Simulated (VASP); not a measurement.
# SiRu: the relaxed cell at several levels of theory, part 2 of 2

Which functional gives which lattice for SiRu? The starting structure is a computed structure from the Materials Project. The first relaxation on each setting starts from this cell expanded by 3 % in volume.

VASP 6.6.1.

Results so far: PBEsol 12.33 Å³ an atom; LDA 12.14 Å³ an atom; PBE 12.66 Å³ an atom; PBEsol + D3(BJ) 12.01 Å³ an atom.

### Step 6. Relaxation with r2SCAN

Level of this step: r2SCAN; plane waves and PAW (Ru_pv, Si) (VASP).

r2SCAN adds the kinetic-energy density, costs more than a GGA and is run with LASPH. This run starts from the cell of an earlier relaxation, which isn't shown; the restart sets up the plane waves anew.

INCAR

```
SYSTEM = SiRu
PREC = Accurate
ENCUT = 450
EDIFF = 1E-06
NELM = 100
ISMEAR = 0
SIGMA = 0.05
LREAL = .FALSE.
ALGO = Normal
METAGGA = R2SCAN
LASPH = .TRUE.
NBANDS = 15
LORBIT = 11
LWAVE = .FALSE.
LCHARG = .FALSE.
KPAR = 4
IBRION = 2
NSW = 50
ISIF = 3
EDIFFG = -0.006
```

POSCAR

```
SiRu
1.0
    2.9148542235      0.0000000000      0.0000000000
    0.0000000000      2.9148542235      0.0000000000
    0.0000000000      0.0000000000      2.9148542235
Ru Si
1 1
Direct
    0.0000000000      0.0000000000      0.0000000000
    0.5000000000      0.5000000000      0.5000000000
```

KPOINTS

```
Automatic mesh
0
Gamma
12 12 12
0 0 0
```

The projector-augmented-wave data sets are Ru_pv and Si (PBE family, release 64).

Started as:

```sh
> mpirun -np 4 vasp_std
```

Log:

```text
[banner, memory and clock lines left out]
running    4 mpi-ranks, on    1 nodes
[...]
[... a notice as in an earlier step ...]

 LDA part: xc-table for (None), standard interpolation
 POSCAR, INCAR and KPOINTS ok, starting setup
[...]
entering main loop
       N       E                     dE             d eps       ncg     rms          rms(c)
DAV:   1     0.934202144155E+02    0.93420E+02   -0.96646E+03  2536   0.110E+03
DAV:   2    -0.389966960432E+02   -0.13242E+03   -0.12847E+03  2912   0.314E+02
DAV:   3    -0.409893380046E+02   -0.19926E+01   -0.19818E+01  3080   0.405E+01
DAV:   4    -0.409984119760E+02   -0.90740E-02   -0.90449E-02  3103   0.300E+00
[...]
DAV:  10    -0.354821720133E+02   -0.45341E-04   -0.57500E-04  2744   0.282E-01    0.538E-02
DAV:  11    -0.354821655867E+02    0.64267E-05   -0.27742E-05  3046   0.568E-02    0.219E-02
DAV:  12    -0.354821646035E+02    0.98314E-06   -0.28579E-06  2714   0.179E-02
   1 F= -.35482165E+02 E0= -.35481928E+02  d E =-.354822E+02
[...]
reached required accuracy - stopping structural energy minimisation
```

Run time: 10 s. Hardware: 4 MPI ranks of AMD EPYC 9R45, shared host; peak memory 0.47 GiB; 36 s of CPU time.

OUTCAR, selected parts (step 6):

```text
  Total        0.0087628      0.0087628      0.0087628      0.0000000      0.0000000     -0.0000000
  in kB        0.5668935      0.5668935      0.5668935      0.0000000      0.0000000     -0.0000000
  external PRESSURE =       0.5668935 kB  Pullay stress =       0.0000000 kB

 POSITION                                       TOTAL-FORCE (eV/Angst)
 -----------------------------------------------------------------------------------
      0.00000      0.00000      0.00000         0.000000      0.000000      0.000000
      1.45743      1.45743      1.45743         0.000000      0.000000      0.000000
 -----------------------------------------------------------------------------------
    total drift:                               -0.000000      0.000000     -0.000000

  FREE ENERGIE OF THE ION-ELECTRON SYSTEM (eV)
  ---------------------------------------------------
  free  energy   TOTEN  =       -35.4821646035 eV

  energy  without entropy=      -35.4816904869  energy(sigma->0) =      -35.48192755

[... 2 parts as in an earlier step ...]

[... 2 further parts left out ...]
[key lines of the parts left out:]
E-fermi :  13.5476
```

With r2SCAN the relaxed cell holds 12.383 Å³ an atom, -0.13 % against the starting cell, with a = 2.915 Å. That is +0.47 % from PBEsol.

### Step 7. Relaxation with r2SCAN + rVV10

rVV10 adds a nonlocal correlation energy for dispersion. This run starts from the cell of an earlier relaxation, which isn't shown; the restart sets up the plane waves anew.

Changes to INCAR since step 6:

```diff
@@ -10,2 +10,6 @@
 METAGGA = R2SCAN
+LUSE_VDW = .TRUE.
+IVDW_NL = 2
+BPARAM = 11.95
+CPARAM = 0.0093
 LASPH = .TRUE.
```

POSCAR

```
SiRu
1.0
    2.9106408168      0.0000000000      0.0000000000
    0.0000000000      2.9106408168      0.0000000000
    0.0000000000      0.0000000000      2.9106408168
Ru Si
1 1
Direct
    0.0000000000      0.0000000000      0.0000000000
    0.5000000000      0.5000000000      0.5000000000
```

KPOINTS is that of step 6.

Started as:

```sh
> mpirun -np 4 vasp_std
```

Log:

```text
[banner, memory and clock lines left out]
running    4 mpi-ranks, on    1 nodes
[...]
|                                                                             |
|               ----> ADVICE to this user running VASP <----                  |
|                                                                             |
|     You have switched on vdW-DFT.                                           |
|     This routine was written and supplied by Jiri Klimes. We recommend      |
|     that you carefully read and cite the following publications:            |
|       J. Klimes, D.R. Bowler, A. Michelides                                 |
|          J. Phys.: Cond Matt. 22 022201 (2010)                              |
|       J. Klimes, D.R. Bowler, A. Michelides                                 |
|          Phys. Rev. B. 83, 195131 (2011)                                    |
|     and references therein.                                                 |
|                                                                             |

[...]
DAV:  11    -0.352068102042E+02    0.53410E-05   -0.25599E-05  3034   0.539E-02    0.225E-02
Total rVV10 correction in eV:      0.2746783    20.0108781
Total rVV10 correction in eV:      0.2746783    20.0108781
Total rVV10 correction in eV:      0.2746783    20.0108781
Total rVV10 correction in eV:      0.2746783    20.0108781
DAV:  12    -0.352068092023E+02    0.10018E-05   -0.27371E-06  2707   0.177E-02    0.587E-03
Total rVV10 correction in eV:      0.2746787    20.0108781
Total rVV10 correction in eV:      0.2746787    20.0108781
Total rVV10 correction in eV:      0.2746787    20.0108781
Total rVV10 correction in eV:      0.2746787    20.0108781
DAV:  13    -0.352068089882E+02    0.21414E-06   -0.20920E-07  1442   0.404E-03
Total rVV10 correction in eV:      0.2746799    20.0108781
Total rVV10 correction in eV:      0.2746799    20.0108781
Total rVV10 correction in eV:      0.2746799    20.0108781
Total rVV10 correction in eV:      0.2746799    20.0108781
Total rVV10 correction in eV:      0.2746795    20.0108781
Total rVV10 correction in eV:      0.2746795    20.0108781
Total rVV10 correction in eV:      0.2746795    20.0108781
Total rVV10 correction in eV:      0.2746795    20.0108781
   1 F= -.35206809E+02 E0= -.35206572E+02  d E =-.352068E+02
[...]
reached required accuracy - stopping structural energy minimisation
```

It took 13 s on 4 MPI ranks; peak memory 0.66 GiB.

Parts of OUTCAR (step 7):

```text
  Total       -0.0058522     -0.0058522     -0.0058522     -0.0000000      0.0000000     -0.0000000
  in kB       -0.3802425     -0.3802425     -0.3802425     -0.0000000      0.0000000     -0.0000000
  external PRESSURE =      -0.3802425 kB  Pullay stress =       0.0000000 kB

 POSITION                                       TOTAL-FORCE (eV/Angst)
 -----------------------------------------------------------------------------------
      0.00000      0.00000      0.00000         0.000000      0.000000      0.000000
      1.45532      1.45532      1.45532         0.000000      0.000000      0.000000
 -----------------------------------------------------------------------------------
    total drift:                               -0.000000      0.000000     -0.000000

  FREE ENERGIE OF THE ION-ELECTRON SYSTEM (eV)
  ---------------------------------------------------
  free  energy   TOTEN  =       -35.2068089882 eV

  energy  without entropy=      -35.2063340767  energy(sigma->0) =      -35.20657153

[... 2 parts as in an earlier step ...]

[... 2 further parts left out ...]
[key lines of the parts left out:]
E-fermi :  13.6248
```

With r2SCAN + rVV10 the relaxed cell holds 12.329 Å³ an atom, -0.56 % against the starting cell, with a = 2.911 Å. That is +0.03 % from PBEsol.

### Step 8. All runs side by side

| level | volume (Å³/atom) | against the starting cell (%) | a (Å) | pressure left (GPa) | core minutes |
| --- | --- | --- | --- | --- | --- |
| PBEsol | 12.325 | -0.6 | 2.9103 | 0.0 | 0.707 |
| LDA | 12.141 | -2.08 | 2.8957 | 0.01 | 0.733 |
| PBE | 12.657 | 2.08 | 2.9362 | 0.01 | 0.413 |
| PBEsol + D3(BJ) | 12.012 | -3.12 | 2.8855 | -0.05 | 0.96 |
| r2SCAN | 12.383 | -0.13 | 2.9149 | 0.06 | 2.83 |
| r2SCAN + rVV10 | 12.329 | -0.56 | 2.9106 | -0.04 | 3.55 |

Core minutes are wall time times ranks, summed over the relaxations behind a row (those for a bulk modulus apart), on shared hosts.

### Step 9. What came out

```yaml
volume_pbesol: 12.33 Å³/atom
volume_lda: 12.14 Å³/atom
volume_pbe: 12.66 Å³/atom
volume_pbesol_d3_bj: 12.01 Å³/atom
volume_r2scan: 12.38 Å³/atom
volume_r2scan_rvv10: 12.33 Å³/atom
```

In words: Across 6 levels the volume of SiRu spans 5.4 %, from 12.01 Å³ an atom (PBEsol + D3(BJ)) to 12.66 Å³ (PBE). Adding D3(BJ) to PBEsol changes the volume by -2.5 %. Adding rVV10 to r2SCAN changes the volume by -0.4 %. All runs keep the symmetry of the start, so they can't find a distortion of lower symmetry. Further runs on this material are not shown.

[Lines on the potential files, build, host, timing and source positions are cut from VASP's logs without a mark.]

[Logs are printed without paths, hosts, clocks, repeated set-up lines and the standing remarks that a program may print on its own settings, such as how far it seeks lower states.]

[Hosts, paths, dates, database ids (printed as entryN), source tags and the programs' standing remarks are cut or masked in the printed files.]
